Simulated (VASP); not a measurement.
# Si (R-3m) in VASP: notebook

Si is run at these levels: PBE; tasks: single point.

All numbers are computed with VASP 6.6.1; they aren't measurements. Logs are shortened: lines on timing, memory, paths and dates and some standing lists are left out, and cuts for length are marked.

## Step 1: The cell of the first run

It takes space group R-3m (No. 166, trigonal). Conventional cell: a = 2.520 Å, b = 2.520 Å, c = 6.966 Å, α = 90.00°, β = 90.00°, γ = 120.00°. Within 3.3 Å of Si (site symmetry -3m) lie 12 Si at 2.52 to 2.74 Å.

## Step 2: Single point, PBE (strained)

File INCAR:

```
SYSTEM = Si
PREC     = Accurate       ! precision mode
ENCUT    = 520            ! plane-wave cutoff, eV
EDIFF    = 1E-7           ! SCF threshold, eV
ISMEAR   = 0              ! smearing method
SIGMA    = 0.1            ! smearing width, eV
LREAL    = .FALSE.        ! projectors in reciprocal space
LASPH    = .TRUE.         ! aspherical terms in the spheres
NELM     = 60             ! most SCF steps
ALGO     = Normal         ! electronic algorithm
ISIF     = 2              ! what is computed and relaxed
LWAVE    = .FALSE.        ! write WAVECAR
LCHARG   = .FALSE.        ! write CHGCAR
GGA      = PE             ! functional
NBANDS   = 8              ! bands
```

File KPOINTS:

```
regular mesh
0
G
  18 18 18
  0 0 0
```

File POSCAR:

```
Si
1.0
   -0.1528664433      1.9344484064      1.9344484064
    1.7815819631      0.0000000000      1.7815819631
    1.7815819631      1.7815819631      0.0000000000
Si
1
Direct
    0.0000000000      0.0000000000      0.0000000000
```

Potentials or basis: VASP PAW PBE potentials, release 64 (Si).

Run with:

```
$ cat potpaw_PBE.64/Si/POTCAR > POTCAR
$ mpirun -np 1 vasp_std > vasp.out
```

OUTCAR:

```text
SYSTEM = Si
   PREC = Accurate
   ENCUT = 520
   EDIFF = 1E-7
   ISMEAR = 0
   LREAL = .FALSE.
   LASPH = .TRUE.
   NELM = 60
   ISIF = 2
   GGA = PE

 ion  position               nearest neighbor table
   1  0.000  0.000  0.000-

  LATTYP: Found a trigonal (rhomboedric) cell.
 ALAT       =     2.7399907707
 COS(alpha) =     0.5772209929

  Lattice vectors:

 A1 = (  -1.9344484064,   1.9344484064,   0.1528664433)
 A2 = (  -1.9344484064,   0.1528664433,   1.9344484064)
 A3 = (  -0.1528664433,   1.9344484064,   1.9344484064)

Analysis of symmetry for initial positions (statically):
=====================================================================
 Subroutine PRICEL returns:
 Original cell was already a primitive cell.

 Routine SETGRP: Setting up the symmetry group for a
 trigonal (rhombohedral) supercell.

 Subroutine GETGRP returns: Found 12 space group operations
 (whereof 12 operations were pure point group operations)
 out of a pool of 12 trial point group operations.

The static configuration has the point symmetry D_3d.

Analysis of symmetry for dynamics (positions and initial velocities):
=====================================================================
 Subroutine PRICEL returns:
 Original cell was already a primitive cell.

 Routine SETGRP: Setting up the symmetry group for a
 trigonal (rhombohedral) supercell.

 Subroutine GETGRP returns: Found 12 space group operations
 (whereof 12 operations were pure point group operations)
 out of a pool of 12 trial point group operations.

The dynamic configuration has the point symmetry D_3d.

 Subroutine INISYM returns: Found 12 space group operations
 (whereof 12 operations are pure point group operations),
 and found     1 'primitive' translations

----------------------------------------------------------------------------------------

                                     Primitive cell

  volume of cell :      12.7652

  direct lattice vectors                    reciprocal lattice vectors
    -0.152866443  1.934448406  1.934448406    -0.248647157  0.248647157  0.248647157
     1.781581963  0.000000000  1.781581963     0.269982020 -0.269982020  0.291316882
     1.781581963  1.781581963  0.000000000     0.269982020  0.291316882 -0.269982020

  length of vectors
     2.739990771  2.519537375  2.519537375     0.430669509  0.480256294  0.480256294

  position of ions in fractional coordinates (direct lattice)
     0.000000000  0.000000000  0.000000000

  ion indices of the primitive-cell ions
   primitive index   ion index
                 1           1

----------------------------------------------------------------------------------------

 KPOINTS: regular mesh

Automatic generation of k-mesh.
 Grid dimensions read from file:
 generate k-points for:   18   18   18

 Generating k-lattice:

  Cartesian coordinates                     Fractional coordinates (reciprocal lattice)
    -0.013813731  0.013813731  0.013813731     0.055555556  0.000000000  0.000000000
     0.014999001 -0.014999001  0.016184271     0.000000000  0.055555556  0.000000000
     0.014999001  0.016184271 -0.014999001     0.000000000  0.000000000  0.055555556

  Length of vectors
     0.023926084  0.026680905  0.026680905

  Shift w.r.t. Gamma in fractional coordinates (k-lattice)
     0.000000000  0.000000000  0.000000000

 Subroutine IBZKPT returns following result:
 ===========================================

 Found    580 irreducible k-points:

 Following reciprocal coordinates:
            Coordinates               Weight
  0.000000  0.000000  0.000000      1.000000
  0.055556  0.000000  0.000000      2.000000
  0.111111  0.000000  0.000000      2.000000
  0.166667  0.000000  0.000000      2.000000
  0.222222  0.000000  0.000000      2.000000
  0.277778  0.000000  0.000000      2.000000
[... 16 lines left out ...]
 -0.333333  0.055556  0.000000      6.000000
 -0.277778  0.055556  0.000000      6.000000
 [... further k-points ...]
   k-points           NKPTS =    580   k-points in BZ     NKDIM =    580   number of bands    NBANDS=      8
   number of dos      NEDOS =    301   number of ions     NIONS =      1
   total plane-waves  NPLWV =   8000
   dimension x,y,z NGX =    20 NGY =   20 NGZ =   20
   dimension x,y,z NGXF=    40 NGYF=   40 NGZF=   40
   ions per type =               1
   NGX,Y,Z   is equivalent  to a cutoff of  12.13, 13.20, 13.20 a.u.
   NGXF,Y,Z  is equivalent  to a cutoff of  24.27, 26.39, 26.39 a.u.
 SYSTEM =  Si
   PREC   = accura    normal or accurate (medium, high low for compatibility)
   ISTART =      0    job   : 0-new  1-cont  2-samecut
   ICHARG =      2    charge: 1-file 2-atom 10-const
   ISPIN  =      1    spin polarized calculation?
   LNONCOLLINEAR =      F non collinear calculations
   LSORBIT =      F    spin-orbit coupling
   LASPH  =      T    aspherical Exc in radial PAW
   ENCUT  =  520.0 eV  38.22 Ry    6.18 a.u.   5.09  4.68  4.68*2*pi/ulx,y,z
   NELM   =     60;   NELMIN=  2; NELMDL= -5     # of ELM steps
   EDIFF  = 0.1E-06   stopping-criterion for ELM
   LREAL  =      F    real-space projection
   EDIFFG = 0.1E-05   stopping-criterion for IOM
   NSW    =      0    number of steps for IOM
   IBRION =     -1    ionic relax: 0-MD 1-quasi-New 2-CG
   NFREE  =      0    steps in history (QN), initial steepest desc. (CG)
   ISIF   =      2    stress and relaxation
   ISYM   =      2    0-nonsym 1-usesym 2-fastsym
   POTIM  = 0.5000    time-step for ionic-motion
   TEBEG  =    0.0;   TEEND  =   0.0 temperature during run
   PSTRESS=    0.0 pullay stress
   NELECT =       4.0000    total number of electrons
   NUPDOWN=      -1.0000    fix difference up-down
   EMIN   =  10.00;   EMAX   =-10.00  energy-range for DOS
   EFERMI =   0.00;   METHOD = LEGACY
   ISMEAR =     0;   SIGMA  =   0.10  broadening in eV -4-tet -1-fermi 0-gaus
   EFERMI_NEDOS =   21; number of points for ismear=-14 and -15
   IALGO  =     38    algorithm
   IMIX   =      4    mixing-type and parameters
     AMIX     =   0.40;   BMIX     =  1.00
     AMIX_MAG =   1.60;   BMIX_MAG =  1.00
  volume/ion in A,a.u.               =      12.77        86.14
  Fermi-wavevector in a.u.,A,eV,Ry     =   1.111951  2.101282 16.822705  1.236434
  Thomas-Fermi vector in A             =   2.248519
   LORBIT       =      0    0 simple, 1 ext, 2 COOP (PROOUT), +10 PAW based schemes
   GGA     = PE    functional components
   LHFCALC =     F    Hartree Fock is set to
   AEXX    =    0.0000 exact exchange contribution
   IVDW    =     0    specifies the selected vdW correction
   LEPSILON=     F    determine dielectric tensor
   LRPA    =     F    only Hartree local field effects (RPA)
 non-spin polarized calculation
 Gauss-broadening in eV      SIGMA  =   0.10
  energy-cutoff  :      520.00
  volume of cell :       12.77
 maximum number of plane-waves:       358
   NGX = 11   NGY =  9   NGZ =  9

 number of electron       4.0000000 magnetization

 Free energy of the ion-electron system (eV)
  ---------------------------------------------------
  ext. energy  EPLUGINS =         0.00000000
  ---------------------------------------------------
  free energy    TOTEN  =        -4.79605623 eV

  energy without entropy =       -4.79399369  energy(sigma->0) =       -4.79502496

 E-fermi :  11.9390     XC(G=0): -11.6982

 val. band max:       11.9312709450   @ k =   0.4444   0.3333   0.1667
 cond. band min:      11.9562802721   @ k =   0.0000  -0.4444   0.2778
 fundamental gap:      0.0250093271
 Fermi energy:        11.9390174309

 k-point     1 :       0.0000    0.0000    0.0000
  band No.  band energies     occupation
      1      -3.7876      2.00000
      2      20.9618      0.00000
      3      21.3734      0.00000
      4      25.7072      0.00000
      5      25.7072      0.00000
      6      26.2506      0.00000
      7      26.2506      0.00000
      8      31.0691      0.00000

 k-point     2 :       0.0556    0.0000    0.0000
  band No.  band energies     occupation
      1      -3.7050      2.00000
      2      18.7747      0.00000
      3      23.4578      0.00000
      4      25.2513      0.00000
      5      25.2513      0.00000
      6      26.7601      0.00000
      7      26.7601      0.00000
      8      31.2022      0.00000

 k-point     3 :       0.1111    0.0000    0.0000
  band No.  band energies     occupation
      1      -3.4576      2.00000
      2      16.4117      0.00000
      3      24.6974      0.00000
      4      24.6974      0.00000
      5      25.3925      0.00000
      6      27.3968      0.00000
      7      27.3968      0.00000
      8      31.5002      0.00000

 k-point     4 :       0.1667    0.0000    0.0000
  band No.  band energies     occupation
      1      -3.0461      2.00000
      2      14.1194      0.00000
      3      24.2460      0.00000
      4      24.2460      0.00000
      5      26.6885      0.00000
      6      27.6851      0.00000
      7      27.6851      0.00000
      8      31.3497      0.00000

 k-point     5 :       0.2222    0.0000    0.0000
  band No.  band energies     occupation
      1      -2.4723      2.00000
      2      11.9300      1.10126
      3      23.9173      0.00000
      4      23.9173      0.00000
      5      27.3510      0.00000
      6      27.3858      0.00000
      7      27.3858      0.00000
      8      31.9011      0.00000
[... 177 lines left out ...]
 k-point    22 :      -0.3889    0.0556    0.0000
  band No.  band energies     occupation
      1       0.6456      2.00000
      2       5.6829      2.00000
      3      21.7280      0.00000
      4      23.7166      0.00000
      5      25.3986      0.00000
      6      25.6505      0.00000
      7      28.8846      0.00000
      8      31.7192      0.00000

 k-point    23 :      -0.3333    0.0556    0.0000
  band No.  band energies     occupation
      1      -0.4286      2.00000
      2       7.4059      2.00000
      3      21.6051      0.00000
      4      24.3176      0.00000
      5      25.3387      0.00000
      6      26.3128      0.00000
      7      28.6586      0.00000
      8      32.2937      0.00000

 k-point    24 :      -0.2778    0.0556    0.0000
  band No.  band energies     occupation
      1      -1.3663      2.00000
      2       9.2886      2.00000
      3      21.6173      0.00000
      4      24.8746      0.00000
      5      25.5272      0.00000
      6      27.0420      0.00000
      7      28.4351      0.00000
      8      32.1130      0.00000

 [... further k-points ...]

------------------------ aborting loop because EDIFF is reached ----------------------------------------

  FORCE on cell =-STRESS in cart. coord.  units (eV):
  Direction    XX          YY          ZZ          XY          YZ          ZX
  --------------------------------------------------------------------------------------
  -------------------------------------------------------------------------------------
  Total        1.1990024      1.1990024      1.1990024      0.2622882     -0.2622882      0.2622882
  in kB      150.4882239    150.4882239    150.4882239     32.9201006    -32.9201006     32.9201006
  external PRESSURE =     150.4882239 kB  Pullay stress =       0.0000000 kB

 VOLUME and BASIS-vectors are now :
 -----------------------------------------------------------------------------
  energy-cutoff  :      520.00
  volume of cell :       12.77
      direct lattice vectors                 reciprocal lattice vectors
    -0.152866443  1.934448406  1.934448406    -0.248647157  0.248647157  0.248647157
     1.781581963  0.000000000  1.781581963     0.269982020 -0.269982020  0.291316882
     1.781581963  1.781581963  0.000000000     0.269982020  0.291316882 -0.269982020

 POSITION                                       TOTAL-FORCE (eV/Angst)
 -----------------------------------------------------------------------------------
      0.00000      0.00000      0.00000         0.000000      0.000000      0.000000
 -----------------------------------------------------------------------------------
    total drift:                               -0.000000     -0.000000     -0.000000

  FREE ENERGIE OF THE ION-ELECTRON SYSTEM (eV)
  ---------------------------------------------------
  free  energy   TOTEN  =        -4.7960562260 eV

  energy  without entropy=       -4.7939936898  energy(sigma->0) =       -4.79502496
```

Wall time 57 s (1 thread of AMD EPYC 9R45, shared host); peak memory 0.13 GiB.

What came out:

```
Free energy            : -4.7961 eV
Pressure               : 15.0 GPa
Band gap on the k mesh : zero (band 2 reaches 21.05 eV, above the bottom of band 3 at 8.60 eV)
```

Levels at points of the mesh, in eV from the Fermi level:
```csv
k point,band 1,band 2,band 3,band 4,band 5,band 6
"(0.00, 0.00, 0.00)",-15.73,9.02,9.43,13.77,13.77,14.31
"(0.50, 0.00, 0.00)",-9.81,-8.34,12.07,12.07,12.64,12.64
"(0.00, 0.50, 0.00)",-7.64,-7.39,8.14,9.20,9.85,12.51
"(0.50, 0.50, 0.00)",-6.05,-4.61,2.17,3.74,5.24,8.22
```

Caveat: the cell differs from its parent crystal (strained).

(Part 1 of 2 ends here.)
